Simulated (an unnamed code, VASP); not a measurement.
# CdS (Greenockite): VASP beside the unnamed code

Wanted: the spread between two codes on one cell, functional and k mesh. Of the first pair: The structure shown is the start of the unnamed-code relaxation below; VASP solves that cell, so the two are compared at the walk's first step.

Method: plane waves, with VASP 6.6.1 beside it; HSE06, in the unnamed code.

### 1. Starting point

Symmetry: P6_3mc, No. 186, hexagonal system. Conventional cell: a = 4.197 Å, b = 4.197 Å, c = 6.829 Å, α = 90.00°, β = 90.00°, γ = 120.00°. Nearest to Cd lie 4 S at 2.57 Å. Nearest to S lie 4 Cd at 2.57 Å. Farther neighbours and most contacts between anions are not listed.

Coordinates:

```cif
data_structure
_symmetry_space_group_name_H-M 'P6_3mc'
_symmetry_Int_Tables_number 186
_cell_length_a 4.1969
_cell_length_b 4.1969
_cell_length_c 6.8293
_cell_angle_alpha 90.000
_cell_angle_beta 90.000
_cell_angle_gamma 120.000
_cell_volume 104.18
loop_
_atom_site_label
_atom_site_type_symbol
_atom_site_symmetry_multiplicity
_atom_site_Wyckoff_symbol
_atom_site_fract_x
_atom_site_fract_y
_atom_site_fract_z
_atom_site_occupancy
Cd1 Cd 2 b 0.33333 0.66667 0.99921 1
S1 S 2 b 0.33333 0.66667 0.37579 1
```

### 2. The unnamed code: relaxation, HSE06

The unnamed code runs on its PAW soft_1 files.

The two programs are compared at the cell with which this relaxation starts, whose forces are those of its first step.

File input.yaml:

```yaml
crystal:
  lattice:
    - [4.1969235163, 0.0, 0.0]
    - [-2.0984617582, 3.6346423829, 0.0]
    - [0.0, 0.0, 6.8293379317]
  atoms:
    - { symbol: Cd, position: [0.3333333333, 0.6666666667, -0.0007940897] }
    - { symbol: Cd, position: [0.6666666667, 0.3333333333, 0.4992059103] }
    - { symbol: S, position: [0.3333333333, 0.6666666667, 0.3757940897] }
    - { symbol: S, position: [0.6666666667, 0.3333333333, 0.8757940897] }
kpoints:
  mp_grid: { grid: [6, 6, 4] }
hamiltonian:
  xc: hse06
  pseudopotentials: { kind: paw, paw: { folder: soft_1 } }
scf:
  occupations: { method: fixed }
output:
  forces: true
  stress: true
  eigenvalues: true
relax:
  adjacent_minimum: "off"
  f_tol: 0.001
  max_steps: 60
  cell: { stress_tol: 0.01 }
```

Run with:

```bash
$ dft run input.yaml --threads 4 --pin off --max-ram 15360MiB --backend cpu --events-out ev --progress --plain --runs-dir out
```

Numbers of over 12 decimals in the logs are rounded to 6 here.

What it wrote:

```text
Engine: dft, aarch64-unknown-linux-gnu
Pseudopotentials: kind: paw
Pseudopotential: Cd, paw, valence charge 20, recommended cutoff 420 eV (normal), soft_1/Cd.paw
Pseudopotential: S, paw, valence charge 6, recommended cutoff 420 eV (normal), soft_1/S.paw
Functional definition: HSE06
  parameter a = 0.25
  parameter omega = 0.11/bohr
  exchange = pbe_x - a*pbe_x_sr(omega) + a*exact_x_sr(omega)
  correlation = pbe_c
davidson cushion auto → on  (no smearing: the cushion is to keep the highest requested band from converging to the state above it; pin scf.eigensolver.cushion to override)
Crystal: 4 atoms, lattice volume = 104.177 Å³
Basis set: ecut = 420 eV, 1985 PW (Γ), exchange–correlation on 60×60×96 points (8 copies of the dense FFT grid, shifted against one another)
Bands: 32, of which v1, the nominal top of the filled ones, is band 26 counted from 1 (25 counted from 0)
Symmetry: 12 space group operations
Space group: P63mc (ITA 186), of the structure as read, at distance tolerance 4.7e-5 Å
k-points: 21 of 144 (time reversal used)
Non-local potential: Cd, projectors of the file, l = 0: 3, l = 1: 2, l = 2: 2, l = 3: 1
Non-local potential: S, projectors of the file, l = 0: 2, l = 1: 2, l = 2: 1
PAW form: soft (Blöchl's): semilocal exchange-correlation on the pseudo side does not see the compensation charge
PAW frozen core: Cd, regenerated for the run's functional, and the local potential with it (the file was generated under x = pbe(κ = 0.804, μ = 0.219515), c = pbe(β = 0.066725))
PAW frozen core: S, regenerated for the run's functional, and the local potential with it (the file was generated under x = pbe(κ = 0.804, μ = 0.219515), c = pbe(β = 0.066725))
PAW one-centre angular grid: Cd, 590 points (default); XC on 64 Gauss nodes
PAW one-centre angular grid: S, 110 points (default); XC on 64 Gauss nodes
Initial density: superposition of atomic densities (chi_scale 0.1, normalization cell, long waves kept (reshape's long-wave potential 0.00 eV rms))
Initial wavefunctions: pseudopotential atomic-orbital guess
Functional: x = pbe(κ = 0.804, μ = 0.219515), c = pbe(β = 0.066725), warm-up for x = pbe(κ = 0.804, μ = 0.219515) + 0.25 (exact − pbe) at short range (hse, ω = 0.207870 Å⁻¹), c = pbe(β = 0.066725); HSE06 as pw.x's `hse` composes it (authors' and Libxc's form: `xc: wpbeh`)
SCF iter   1: F=—  HF=-18315.868064 eV  |F-HF|=—  |Δ(HF+E_count)|=         —  Δρ=2.74e-2  dr2=6.88e-1  ethr=1.00e-1  ⟨swp⟩=6.9  Hψ=2097  notcnv=0
preconditioner: auto → none  [insulator: Δε(μ)=1.303 eV  Ē_g=11.717 eV  n_scr=22 (ndim 8)  ℏωp=21.8 eV  f_vac=0.086]
SCF iter   2: F=—  HF=-18315.799510 eV  |F-HF|=—  |Δ(HF+E_count)|=   6.86e-2  Δρ=1.25e-2  dr2=8.37e-2  ethr=1.32e-3  ⟨swp⟩=4.5  Hψ=2073  notcnv=0  defer=2
SCF iter   3: F=—  HF=-18315.798409 eV  |F-HF|=—  |Δ(HF+E_count)|=   1.10e-3  Δρ=5.51e-3  dr2=1.67e-2  ethr=1.61e-4  ⟨swp⟩=2.9  Hψ=1526  notcnv=0
iter 4 solved again at ethr=3.47e-7 eV; its pass at ethr=3.22e-5 eV (dr2=1.81e-4 eV) is discarded
SCF iter   4: F=—  HF=-18315.800820 eV  |F-HF|=—  |Δ(HF+E_count)|=   2.41e-3  Δρ=5.93e-4  dr2=2.25e-4  ethr=3.47e-7  ⟨swp⟩=4.0  Hψ=3823  notcnv=0
eigensolver tolerance schedule calibrated: the retry pair's looser diagonalisation under-reported the residual by θ = 0.20 (0.10/decade); ethr = c·dr2/N_el runs at the constant in force after the calibration composes with the one it found (an armed cap, an earlier calibration), c = 9.8e-2
SCF iter   5: F=—  HF=-18315.800755 eV  |F-HF|=—  |Δ(HF+E_count)|=   6.47e-5  Δρ=2.25e-4  dr2=2.98e-5  ethr=3.47e-7  ⟨swp⟩=3.0  Hψ=1778  notcnv=0
SCF iter   6: F=—  HF=-18315.800756 eV  |F-HF|=—  |Δ(HF+E_count)|=   3.33e-7  Δρ=1.01e-4  dr2=9.73e-6  ethr=5.64e-8  ⟨swp⟩=3.0  Hψ=1953  notcnv=0
SCF iter   7: F=—  HF=-18315.800754 eV  |F-HF|=—  |Δ(HF+E_count)|=   1.66e-6  Δρ=8.98e-6  dr2=5.73e-8  ethr=1.84e-8  ⟨swp⟩=3.0  Hψ=1971  notcnv=0
SCF iter   8: F=—  HF=-18315.800754 eV  |F-HF|=—  |Δ(HF+E_count)|=   1.55e-8  Δρ=1.82e-6  dr2=3.61e-9  ethr=1.08e-10  ⟨swp⟩=4.2  Hψ=1978  notcnv=0
SCF iter   9: F=—  HF=-18315.800754 eV  |F-HF|=—  |Δ(HF+E_count)|=  4.37e-10  Δρ=7.85e-7  dr2=4.94e-10  ethr=6.83e-12  ⟨swp⟩=3.9  Hψ=1923  notcnv=0
[...]
SCF 1 converged in 11 iterations: F = -18315.800754 eV  dr2 = 7.22e-14
  greatest PAW one-centre occupation: 1.000 electrons in one spin orbital (limit 2), on the Cd atom at site 1 (counted from 0), in its partial waves of l = 0
Initial density: handed on by an earlier stage of this run
[...]
Frozen-core exchange: fock
[...]
preconditioner: auto → none  [insulator: Δε(μ)=3.019 eV  Ē_g=13.740 eV  n_scr=22 (ndim 8)  ℏωp=22.1 eV  f_vac=0.138]
[...]
SCF iter   3: F=—  HF=-18324.537185 eV  |F-HF|=—  |Δ(HF+E_count)|=   4.06e-8  Δρ=1.28e-5  dr2=2.47e-7  ethr=4.01e-10  ⟨swp⟩=3.0  Hψ=1745  notcnv=0
SCF iter   4: F=—  HF=-18324.537189 eV  |F-HF|=—  |Δ(HF+E_count)|=   3.90e-6  Δρ=1.89e-5  dr2=2.79e-7  ethr=4.87e-11  ⟨swp⟩=5.0  Hψ=2601  notcnv=0  defer=54
iter 5 solved again at ethr=1.00e-12 eV; its pass at ethr=4.87e-11 eV (dr2=3.85e-10 eV) is discarded
[...]
preconditioner: auto → none  [insulator: Δε(μ)=2.179 eV  Ē_g=13.497 eV  n_scr=22 (ndim 8)  ℏωp=22.1 eV  f_vac=0.138]
SCF iter   2: F=—  HF=-18324.537189 eV  |F-HF|=—  |Δ(HF+E_count)|=   1.48e-9  Δρ=2.42e-7  dr2=5.04e-11  ethr=6.64e-12  ⟨swp⟩=3.0  Hψ=1788  notcnv=0
SCF iter   3: F=—  HF=-18324.537189 eV  |F-HF|=—  |Δ(HF+E_count)|=  2.29e-10  Δρ=1.72e-7  dr2=2.97e-11  ethr=2.39e-12 (applied; sched 1.00e-12)  ⟨swp⟩=8.1  Hψ=1851  notcnv=0
SCF iter   4: F=-18324.537189 eV  HF=-18324.537189 eV  |F-HF|=7.28e-12  |Δ(HF+E_count)|=  1.46e-11  Δρ=1.36e-8  dr2=6.19e-13  ethr=1.58e-12 (applied; sched 1.00e-12)  ⟨swp⟩=2.0  Hψ=1491  notcnv=0
SCF 17 converged in 4 iterations: F = -18324.537189 eV  dr2 = 6.19e-13
  Residual-converged pass: ⟨swp⟩=4.0  Hψ=2262  notcnv=0  max |occ|·‖R‖ = 8.6e-9 eV (tolerance 1.0e-8 eV)  dr2=6.91e-13  dr2_onsite=9.30e-14  max |Δocc| = 0.0e0
hybrid outer 2: dexx = +3.352e-10 eV, tail = 2.72e-11 eV, Δε = 5.76e-5 eV (about 2.35e-6 eV left of the loop's levels), ΔF = 1.10e-5 eV/Å (tail 6.27e-6)
Exchange kernel: α = 0.2500, screened, ω = 0.2079 Å⁻¹, Wigner–Seitz truncation, v(0) = 1046.8446 eV·Å³, q-mesh 6×6×4, nearest image of the exchange supercell L = 25.02 Å, pair-density grid 20×20×30, without the augmentation charges, whose exchange is taken in its separable form by FFT convolution over the k-point mesh (sized by the pseudopotential files, 25×25×48 at the most), smooth part of the exact exchange by density-matrix convolution
Frozen-core exchange: fock
SCF iter   1: F=—  HF=-18324.537189 eV  |F-HF|=—  |Δ(HF+E_count)|=         —  Δρ=4.35e-8  dr2=1.60e-12  ethr=2.34e-12 (applied; sched 1.00e-12)  ⟨swp⟩=8.1  Hψ=1838  notcnv=0
preconditioner: auto → none  [insulator: Δε(μ)=2.179 eV  Ē_g=13.496 eV  n_scr=22 (ndim 8)  ℏωp=22.1 eV  f_vac=0.138]
SCF iter   2: F=-18324.537189 eV  HF=-18324.537189 eV  |F-HF|=1.09e-11  |Δ(HF+E_count)|=  3.64e-12  Δρ=1.11e-8  dr2=5.29e-14  ethr=1.58e-12 (applied; sched 1.00e-12)  ⟨swp⟩=2.0  Hψ=1491  notcnv=0
SCF 18 converged in 2 iterations: F = -18324.537189 eV  dr2 = 5.29e-14
  Residual-converged pass: ⟨swp⟩=3.8  Hψ=1774  notcnv=0  max |occ|·‖R‖ = 9.9e-9 eV (tolerance 1.0e-8 eV)  dr2=4.98e-14  dr2_onsite=3.81e-14  max |Δocc| = 0.0e0
hybrid outer 3: dexx = +2.842e-13 eV, tail = 2.03e-13 eV, Δε = 1.31e-6 eV (about 1.59e-7 eV left of the loop's levels), ΔF = 5.78e-7 eV/Å (tail 7.67e-7)
the search or the solves at the SCF's close seem to have found levels that the self-consistency loop had missed (the run counts 1). By its estimate they hold under 1e-12 electrons; where the run keeps them, the occupations were computed again with them
relax step   5: F+E_penalty+E_count = -18324.53718917 eV  Δ(F+E_penalty+E_count) = +1.295e-3 eV  max|allowed force component| = 4.281e-5 eV/Å  Δτ_max = 0.0000 Å  P = -0.002 GPa  Ω = 102.039 Å³  stress off target by 2.39e-3 GPa  SCF on the basis re-selected at this cell (its energy is not comparable with the rows above)  (11 SCF iters)
basis re-selected at this cell: Δ(F+E_penalty+E_count) = +1.295e-3 eV, ΔP = -0.002 GPa vs the last step (what re-selecting the basis moved, of the pressure what is left beyond the Pulay correction that the steps carried, after the strain that the cell walked since its last selection, with what the two solves' SCF thresholds leave and, on support functions, any second-order correction that the steps lacked; it is no m [...]
hybrid SCF converged: 3 outer / 11 inner (+0 warm-up), last move |dexx| = 2.84e-13 eV, tail = 2.03e-13 eV
Stability not checked: this state was not tested for a lower state beside it, because the functional holds exact exchange (a hybrid, or Hartree-Fock), whose exchange loop this test does not read (fock_operator; see scf.lower_state_search)
Free energy (F): -18324.537189 eV
Frozen-core exchange: fock
Harris-Foulkes:  -18324.537189 eV  (|F-HF|=1.09e-11)
Internal energy: -18324.537189 eV  (E = F + TS)
E sigma→0 (E₀):  -18324.537189 eV
Fermi energy:    5.876574 eV
--- Per-component energies (eV) ---
  E_band       = -1156.693004
  E_kinetic    = 1092.182830
  E_local      = -8175.930511  (includes V_loc(G=0)·N_el)
  E_nonlocal   = 308.370255
  E_hartree    = 3724.205940
  E_xc         = -393.169580
  E_vxc        = -443.630540  (∫ρ·V_xc dr)
  E_exx        = -199.251410  (= α·E_x^exact, valence–valence)
  E_paw        = -9324.679971  (= ΣΔE_a)
  E_vpaw       = -987.594832  (= ΣTr[D̂ρ^β])
  E_aug_tail   = 0.000732  (compensation charges beyond the density's cutoff)
  E_ewald      = -5354.874756
  E_core_change = -1.390719  (= ΣΔE_core)
  E_smearing   = -0.000000  (= −TS)
  E_closure    = -0.000000  (closes the sum)
  Σ components = -18324.537189   (vs F -18324.537189, Δ=0.00e0)
--- Forces (eV/Å), atoms counted from 1 ---
  atom   1  Cd     0.00000000    -0.00000000    -0.00004119
  atom   2  Cd    -0.00000000    -0.00000000    -0.00004119
  atom   3  S      0.00000000    -0.00000000     0.00004444
  atom   4  S     -0.00000000     0.00000000     0.00004444
  max |Σ_I F_I| component: 6.51e-6 eV/Å
--- Stress (GPa, compression-positive) ---
       -0.001269      -0.000000       0.000000
       -0.000000      -0.001269       0.000000
        0.000000       0.000000      -0.002390
  P = ⅓ Tr σ = -0.0016 GPa (-0.016 kbar)
--- Band table (eV; the first three rows and the last of 21) ---
  k-point 0: bands = [... 22 lower, 5.0988, 5.8420, 5.8766, 5.8766, 8.0554, 9.7134, 13.5048, 13.5048, ... 2 higher]
  k-point 1: bands = [... 22 lower, 5.2068, 5.2068, 5.7562, 5.7562, 8.8952, 9.7909, 13.3222, 13.5687, ... 2 higher]
  k-point 2: bands = [... 22 lower, 5.4754, 5.4754, 5.4754, 5.4754, 9.7470, 9.7470, 13.1548, 13.1548, ... 2 higher]
  k-point 20: bands = [... 22 lower, 3.3838, 3.3838, 4.7419, 4.7419, 11.3830, 11.3830, 13.0041, 13.0041, ... 2 higher]
--- Relaxed structure (4 steps of the walk, 4 accepted, 1 SCFs on fresh bases) ---
  F+E_penalty+E_count = -18324.53718917 eV   max|allowed force component| = 4.281e-5 eV/Å   (the final SCF, on the basis selected at the relaxed cell)
  cell:  # Å, volume = 102.0386 Å³
    - [4.170503, 2.8685812503929838e-11, 0]
    - [-2.085251, 3.611761, 0]
    - [0, 0, 6.774185]
  atoms:
    - { symbol: Cd, position: [0.333333, 0.666667, -0.00101804] }
    - { symbol: Cd, position: [0.666667, 0.333333, 0.498982] }
    - { symbol: S, position: [0.333333, 0.666667, 0.376018] }
    - { symbol: S, position: [0.666667, 0.333333, 0.876018] }
```

The job ended after 2.6 min (4 threads of Arm Neoverse V2, shared host; peak memory 2.5 GiB).

[end of part 1 of 2]

[Lines on the potential files, build, host, timing and source positions are cut from VASP's logs without a mark.]

[Logs are printed without paths, hosts, clocks, repeated set-up lines and the standing remarks that a program may print on its own settings, such as how far it seeks lower states.]

[Hosts, paths, dates, database ids (printed as entryN), source tags and the programs' standing remarks are cut or masked in the printed files.]

[VASP runs that did not converge can be left out without a line of their own.]
